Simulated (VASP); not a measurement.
# Cs3GaF6 (Fm-3m) in VASP: single point with r2SCAN

Aim: the single point of Cs3GaF6 with r2SCAN.

Program: VASP 6.6.1. These are calculated values, not measurements. Logs are shortened: lines on timing, memory, paths and dates and some standing lists are left out, and cuts for length are marked.

### 1 The cell of the first run

The structure is cubic, space group Fm-3m (No. 225). The conventional cell has a = 9.546 Å, b = 9.546 Å, c = 9.546 Å, α = 90.00°, β = 90.00°, γ = 90.00°. Within 4.5 Å of Cs (site symmetry -43m) lie 12 F at 3.40 Å and 4 Cs at 4.13 Å and 4 Ga at 4.13 Å. Cs (site symmetry m-3m) has 6 F at 2.83 Å within 3.7 Å. Within 2.6 Å of Ga (site symmetry m-3m) lie 6 F at 1.94 Å. F (site symmetry 4mm) has 1 Ga at 1.94 Å within 2.6 Å.

### 2 Single point, r2SCAN

Input file POSCAR:

```
Cs3GaF6
1.0
    0.0000000000      4.7731650000      4.7731650000
    4.7731650000      0.0000000000      4.7731650000
    4.7731650000      4.7731650000      0.0000000000
Cs Ga F
3 1 6
Direct
    0.7500000000      0.7500000000      0.7500000000
    0.2500000000      0.2500000000      0.2500000000
    0.0000000000      0.0000000000      0.0000000000
    0.5000000000      0.5000000000      0.5000000000
    0.2965000000      0.7035000000      0.7035000000
    0.7035000000      0.2965000000      0.7035000000
    0.7035000000      0.2965000000      0.2965000000
    0.2965000000      0.7035000000      0.2965000000
    0.7035000000      0.7035000000      0.2965000000
    0.2965000000      0.2965000000      0.7035000000
```

Input file INCAR.step1:

```
SYSTEM = Cs3GaF6
PREC     = Accurate       ! precision mode
ENCUT    = 520            ! plane-wave cutoff, eV
ISMEAR   = -1             ! smearing method
SIGMA    = 0.1            ! smearing width, eV
LREAL    = .False.        ! projectors in reciprocal space
LASPH    = .True.         ! aspherical terms in the spheres
NELM     = 60             ! most SCF steps
NBANDS   = 52             ! bands
GGA      = PE             ! functional
ALGO     = Normal         ! electronic algorithm
EDIFF    = 1E-4           ! SCF threshold, eV
LWAVE    = .True.         ! write WAVECAR
LCHARG   = .False.        ! write CHGCAR
```

Input file INCAR.step2:

```
SYSTEM = Cs3GaF6
PREC     = Accurate       ! precision mode
ENCUT    = 520            ! plane-wave cutoff, eV
EDIFF    = 1E-6           ! SCF threshold, eV
ISMEAR   = -1             ! smearing method
SIGMA    = 0.1            ! smearing width, eV
LREAL    = .False.        ! projectors in reciprocal space
LASPH    = .True.         ! aspherical terms in the spheres
NELM     = 60             ! most SCF steps
ALGO     = Normal         ! electronic algorithm
ISIF     = 2              ! what is computed and relaxed
LWAVE    = .False.        ! write WAVECAR
LCHARG   = .False.        ! write CHGCAR
METAGGA  = R2SCAN         ! meta-GGA
LMIXTAU  = .True.       
NBANDS   = 52             ! bands
ISTART   = 1
```

Input file KPOINTS:

```
Automatic mesh
0
Gamma
  5 5 5
  0 0 0
```

Potentials or basis: VASP PAW PBE potentials, release 64 (Cs_sv, Ga_d, F).

Started as:

```sh
> cat potpaw_PBE.64/Cs_sv/POTCAR potpaw_PBE.64/Ga_d/POTCAR potpaw_PBE.64/F/POTCAR > POTCAR
> cp INCAR.step1 INCAR
> mpirun -np 1 vasp_std > vasp.out
> cp INCAR.step2 INCAR
> mpirun -np 1 vasp_std > vasp.out
```

OUTCAR:

```text
SYSTEM = Cs3GaF6
   PREC = Accurate
   ENCUT = 520
   EDIFF = 1E-6
   ISMEAR = -1
   LREAL = .False.
   LASPH = .True.
   NELM = 60
   ISIF = 2
   METAGGA = R2SCAN
   ISTART = 1

 ion  position               nearest neighbor table
   1  0.750  0.750  0.750-
   2  0.250  0.250  0.250-
   3  0.000  0.000  0.000-
   4  0.500  0.500  0.500-   5 1.94   6 1.94   7 1.94   8 1.94   9 1.94  10 1.94
   5  0.297  0.703  0.703-   4 1.94
   6  0.703  0.297  0.703-   4 1.94
   7  0.703  0.297  0.297-   4 1.94
   8  0.297  0.703  0.297-   4 1.94
   9  0.703  0.703  0.297-   4 1.94
  10  0.297  0.297  0.703-   4 1.94

  LATTYP: Found a face centered cubic cell.
 ALAT       =     9.5463300000

  Lattice vectors:

 A1 = (   0.0000000000,   4.7731650000,   4.7731650000)
 A2 = (   4.7731650000,   0.0000000000,   4.7731650000)
 A3 = (   4.7731650000,   4.7731650000,   0.0000000000)

Analysis of symmetry for initial positions (statically):
=====================================================================
 Subroutine PRICEL returns:
 Original cell was already a primitive cell.

 Routine SETGRP: Setting up the symmetry group for a
 face centered cubic supercell.

 Subroutine GETGRP returns: Found 48 space group operations
 (whereof 48 operations were pure point group operations)
 out of a pool of 48 trial point group operations.

The static configuration has the point symmetry O_h .

Analysis of symmetry for dynamics (positions and initial velocities):
=====================================================================
 Subroutine PRICEL returns:
 Original cell was already a primitive cell.

 Routine SETGRP: Setting up the symmetry group for a
 face centered cubic supercell.

 Subroutine GETGRP returns: Found 48 space group operations
 (whereof 48 operations were pure point group operations)
 out of a pool of 48 trial point group operations.

The dynamic configuration has the point symmetry O_h .

 Subroutine INISYM returns: Found 48 space group operations
 (whereof 48 operations are pure point group operations),
 and found     1 'primitive' translations

----------------------------------------------------------------------------------------

                                     Primitive cell

  volume of cell :     217.4950

  direct lattice vectors                    reciprocal lattice vectors
     0.000000000  4.773165000  4.773165000    -0.104752297  0.104752297  0.104752297
     4.773165000  0.000000000  4.773165000     0.104752297 -0.104752297  0.104752297
     4.773165000  4.773165000  0.000000000     0.104752297  0.104752297 -0.104752297

  length of vectors
     6.750274678  6.750274678  6.750274678     0.181436301  0.181436301  0.181436301

  position of ions in fractional coordinates (direct lattice)
     0.750000000  0.750000000  0.750000000
     0.250000000  0.250000000  0.250000000
     0.000000000  0.000000000  0.000000000
     0.500000000  0.500000000  0.500000000
     0.296500000  0.703500000  0.703500000
     0.703500000  0.296500000  0.703500000
     0.703500000  0.296500000  0.296500000
     0.296500000  0.703500000  0.296500000
     0.703500000  0.703500000  0.296500000
     0.296500000  0.296500000  0.703500000

  ion indices of the primitive-cell ions
   primitive index   ion index
                 1           1
                 2           2
                 3           3
                 4           4
                 5           5
                 6           6
                 7           7
                 8           8
                 9           9
                10          10

----------------------------------------------------------------------------------------

 KPOINTS: Automatic mesh

Automatic generation of k-mesh.
 Grid dimensions read from file:
 generate k-points for:    5    5    5

 Generating k-lattice:

  Cartesian coordinates                     Fractional coordinates (reciprocal lattice)
    -0.020950459  0.020950459  0.020950459     0.200000000  0.000000000  0.000000000
     0.020950459 -0.020950459  0.020950459     0.000000000  0.200000000  0.000000000
     0.020950459  0.020950459 -0.020950459     0.000000000  0.000000000  0.200000000

  Length of vectors
     0.036287260  0.036287260  0.036287260

  Shift w.r.t. Gamma in fractional coordinates (k-lattice)
     0.000000000  0.000000000  0.000000000

 Subroutine IBZKPT returns following result:
 ===========================================

 Found     10 irreducible k-points:

 Following reciprocal coordinates:
            Coordinates               Weight
  0.000000  0.000000  0.000000      1.000000
  0.200000  0.000000  0.000000      8.000000
  0.400000  0.000000  0.000000      8.000000
  0.200000  0.200000  0.000000      6.000000
  0.400000  0.200000  0.000000     24.000000
 -0.400000  0.200000  0.000000     24.000000
 -0.200000  0.200000  0.000000     12.000000
  0.400000  0.400000  0.000000      6.000000
 -0.400000  0.400000  0.000000     12.000000
 -0.400000  0.400000  0.200000     24.000000
   k-points           NKPTS =     10   k-points in BZ     NKDIM =     10   number of bands    NBANDS=     52
   number of dos      NEDOS =    301   number of ions     NIONS =     10
   total plane-waves  NPLWV = 125000
   dimension x,y,z NGX =    50 NGY =   50 NGZ =   50
   dimension x,y,z NGXF=   100 NGYF=  100 NGZF=  100
   ions per type =               3   1   6
   NGX,Y,Z   is equivalent  to a cutoff of  12.31, 12.31, 12.31 a.u.
   NGXF,Y,Z  is equivalent  to a cutoff of  24.63, 24.63, 24.63 a.u.
 SYSTEM =  Cs3GaF6
   PREC   = accura    normal or accurate (medium, high low for compatibility)
   ISTART =      1    job   : 0-new  1-cont  2-samecut
   ICHARG =      0    charge: 1-file 2-atom 10-const
   ISPIN  =      1    spin polarized calculation?
   LNONCOLLINEAR =      F non collinear calculations
   LSORBIT =      F    spin-orbit coupling
   LASPH  =      T    aspherical Exc in radial PAW
   ENCUT  =  520.0 eV  38.22 Ry    6.18 a.u.  12.55 12.55 12.55*2*pi/ulx,y,z
   NELM   =     60;   NELMIN=  2; NELMDL=  0     # of ELM steps
   EDIFF  = 0.1E-05   stopping-criterion for ELM
   LREAL  =      F    real-space projection
   EDIFFG = 0.1E-04   stopping-criterion for IOM
   NSW    =      0    number of steps for IOM
   IBRION =     -1    ionic relax: 0-MD 1-quasi-New 2-CG
   NFREE  =      0    steps in history (QN), initial steepest desc. (CG)
   ISIF   =      2    stress and relaxation
   ISYM   =      2    0-nonsym 1-usesym 2-fastsym
   POTIM  = 0.5000    time-step for ionic-motion
   TEBEG  =    0.0;   TEEND  =   0.0 temperature during run
   PSTRESS=    0.0 pullay stress
   NELECT =      82.0000    total number of electrons
   NUPDOWN=      -1.0000    fix difference up-down
   EMIN   =  10.00;   EMAX   =-10.00  energy-range for DOS
   EFERMI =   0.00;   METHOD = LEGACY
   ISMEAR =    -1;   SIGMA  =   0.10  broadening in eV -4-tet -1-fermi 0-gaus
   EFERMI_NEDOS =   21; number of points for ismear=-14 and -15
   IALGO  =     38    algorithm
   IMIX   =      4    mixing-type and parameters
     AMIX     =   0.40;   BMIX     =  1.00
     AMIX_MAG =   1.60;   BMIX_MAG =  1.00
  volume/ion in A,a.u.               =      21.75       146.77
  Fermi-wavevector in a.u.,A,eV,Ry     =   1.182668  2.234919 19.030531  1.398705
  Thomas-Fermi vector in A             =   2.318918
   LORBIT       =      0    0 simple, 1 ext, 2 COOP (PROOUT), +10 PAW based schemes
   METAGGA = R2SCAN    functional components
   LHFCALC =     F    Hartree Fock is set to
   AEXX    =    0.0000 exact exchange contribution
   IVDW    =     0    specifies the selected vdW correction
   LEPSILON=     F    determine dielectric tensor
   LRPA    =     F    only Hartree local field effects (RPA)
 non-spin polarized calculation
  energy-cutoff  :      520.00
  volume of cell :      217.50
 maximum number of plane-waves:      5961
 NGX is ok and might be reduce to    50
   NGX = 25   NGY = 25   NGZ = 25

 number of electron      81.9999990 magnetization

 Free energy of the ion-electron system (eV)
  ---------------------------------------------------
  ext. energy  EPLUGINS =         0.00000000
  ---------------------------------------------------
  free energy    TOTEN  =      -135.27963051 eV

  energy without entropy =     -135.27963051  energy(sigma->0) =     -135.27963051

 E-fermi :   0.0979     XC(G=0):  -9.0297

 val. band max:       -2.4156604207   @ k =  -0.4000   0.2000   0.0000
 cond. band min:       4.2695290909   @ k =   0.0000   0.0000   0.0000
 fundamental gap:      6.6851895116
 Fermi energy:         0.0978731157

 k-point     1 :       0.0000    0.0000    0.0000
  band No.  band energies     occupation
      1     -23.4813      2.00000
      2     -22.9962      2.00000
      3     -22.9962      2.00000
      4     -22.9962      2.00000
      5     -22.9083      2.00000
      6     -22.9083      2.00000
[... 44 lines left out ...]
     51       7.6987      0.00000
     52       9.6046      0.00000

 k-point     2 :       0.2000    0.0000    0.0000
  band No.  band energies     occupation
      1     -23.4656      2.00000
      2     -23.0128      2.00000
      3     -22.9939      2.00000
      4     -22.9939      2.00000
      5     -22.9101      2.00000
      6     -22.9101      2.00000
[... 44 lines left out ...]
     51       7.8624      0.00000
     52       8.8997      0.00000

 k-point     3 :       0.4000    0.0000    0.0000
  band No.  band energies     occupation
      1     -23.4378      2.00000
      2     -23.0431      2.00000
      3     -22.9905      2.00000
      4     -22.9905      2.00000
      5     -22.9137      2.00000
      6     -22.9137      2.00000
[... 44 lines left out ...]
     51       8.0593      0.00000
     52       8.2587      0.00000
[... 276 lines left out ...]
 k-point     9 :      -0.4000    0.4000    0.0000
  band No.  band energies     occupation
      1     -23.4261      2.00000
      2     -23.0145      2.00000
      3     -23.0037      2.00000
      4     -22.9951      2.00000
      5     -22.9411      2.00000
      6     -22.9093      2.00000
[... 44 lines left out ...]
     51       8.5551      0.00000
     52       8.6149      0.00000

 k-point    10 :      -0.4000    0.4000    0.2000
  band No.  band energies     occupation
      1     -23.4276      2.00000
      2     -23.0237      2.00000
      3     -22.9997      2.00000
      4     -22.9960      2.00000
      5     -22.9316      2.00000
      6     -22.9113      2.00000
[... 44 lines left out ...]
     51       8.0692      0.00000
     52       8.4847      0.00000

------------------------ aborting loop because EDIFF is reached ----------------------------------------

  FORCE on cell =-STRESS in cart. coord.  units (eV):
  Direction    XX          YY          ZZ          XY          YZ          ZX
  --------------------------------------------------------------------------------------
  -------------------------------------------------------------------------------------
  Total       -3.1613681     -3.1613681     -3.1613681      0.0000000      0.0000000      0.0000000
  in kB      -23.2882212    -23.2882212    -23.2882212      0.0000000      0.0000000      0.0000000
  external PRESSURE =     -23.2882212 kB  Pullay stress =       0.0000000 kB

 VOLUME and BASIS-vectors are now :
 -----------------------------------------------------------------------------
  energy-cutoff  :      520.00
  volume of cell :      217.50
      direct lattice vectors                 reciprocal lattice vectors
     0.000000000  4.773165000  4.773165000    -0.104752297  0.104752297  0.104752297
     4.773165000  0.000000000  4.773165000     0.104752297 -0.104752297  0.104752297
     4.773165000  4.773165000  0.000000000     0.104752297  0.104752297 -0.104752297

 POSITION                                       TOTAL-FORCE (eV/Angst)
 -----------------------------------------------------------------------------------
      7.15975      7.15975      7.15975        -0.000000      0.000000     -0.000000
      2.38658      2.38658      2.38658         0.000000      0.000000     -0.000000
      0.00000      0.00000      0.00000        -0.000000      0.000000     -0.000000
      4.77316      4.77316      4.77316        -0.000000      0.000000     -0.000000
      6.71584      4.77316      4.77316        -0.455469      0.000000     -0.000000
      4.77316      6.71584      4.77316        -0.000000     -0.455469     -0.000000
      2.83049      4.77316      4.77316         0.455469      0.000000     -0.000000
      4.77316      2.83049      4.77316        -0.000000      0.455469     -0.000000
      4.77316      4.77316      6.71584        -0.000000      0.000000     -0.455469
      4.77316      4.77316      2.83049        -0.000000      0.000000      0.455469
 -----------------------------------------------------------------------------------
    total drift:                                0.000000      0.000000      0.000000

  FREE ENERGIE OF THE ION-ELECTRON SYSTEM (eV)
  ---------------------------------------------------
  free  energy   TOTEN  =      -135.2796305109 eV

  energy  without entropy=     -135.2796305107  energy(sigma->0) =     -135.27963051
```

Wall time 15 min (1 thread of AMD EPYC 9755, shared host); peak memory 0.4 GiB.

What came out:

- Free energy: -135.2796 eV
- Pressure: -2.3 GPa
- Largest force: 0.455 eV/Å
- Band gap on the k mesh: 6.69 eV, indirect (least direct gap 6.70 eV)

Forces in eV/Å, atoms in the order of the input:
```
Cs   0.000  0.000  0.000
Cs   0.000  0.000  0.000
Cs   0.000  0.000  0.000
Ga   0.000  0.000  0.000
F   -0.455  0.000  0.000
F    0.000 -0.455  0.000
F    0.455  0.000  0.000
F    0.000  0.455  0.000
F    0.000  0.000 -0.455
F    0.000  0.000  0.455
```

Levels at points of the mesh, in eV from the valence-band top:
| k point | band 38 | band 39 | band 40 | band 41 | band 42 | band 43 | band 44 | band 45 |
| --- | --- | --- | --- | --- | --- | --- | --- | --- |
| (0.00, 0.00, 0.00) | -0.36 | -0.01 | -0.01 | -0.01 | 6.69 | 8.26 | 8.26 | 9.47 |

Caveat: the PAW data sets were made with another functional, which shifts forces and pressure a little; spin-orbit coupling is left out, which moves the levels of the heavy elements. A k mesh can miss the band edges.
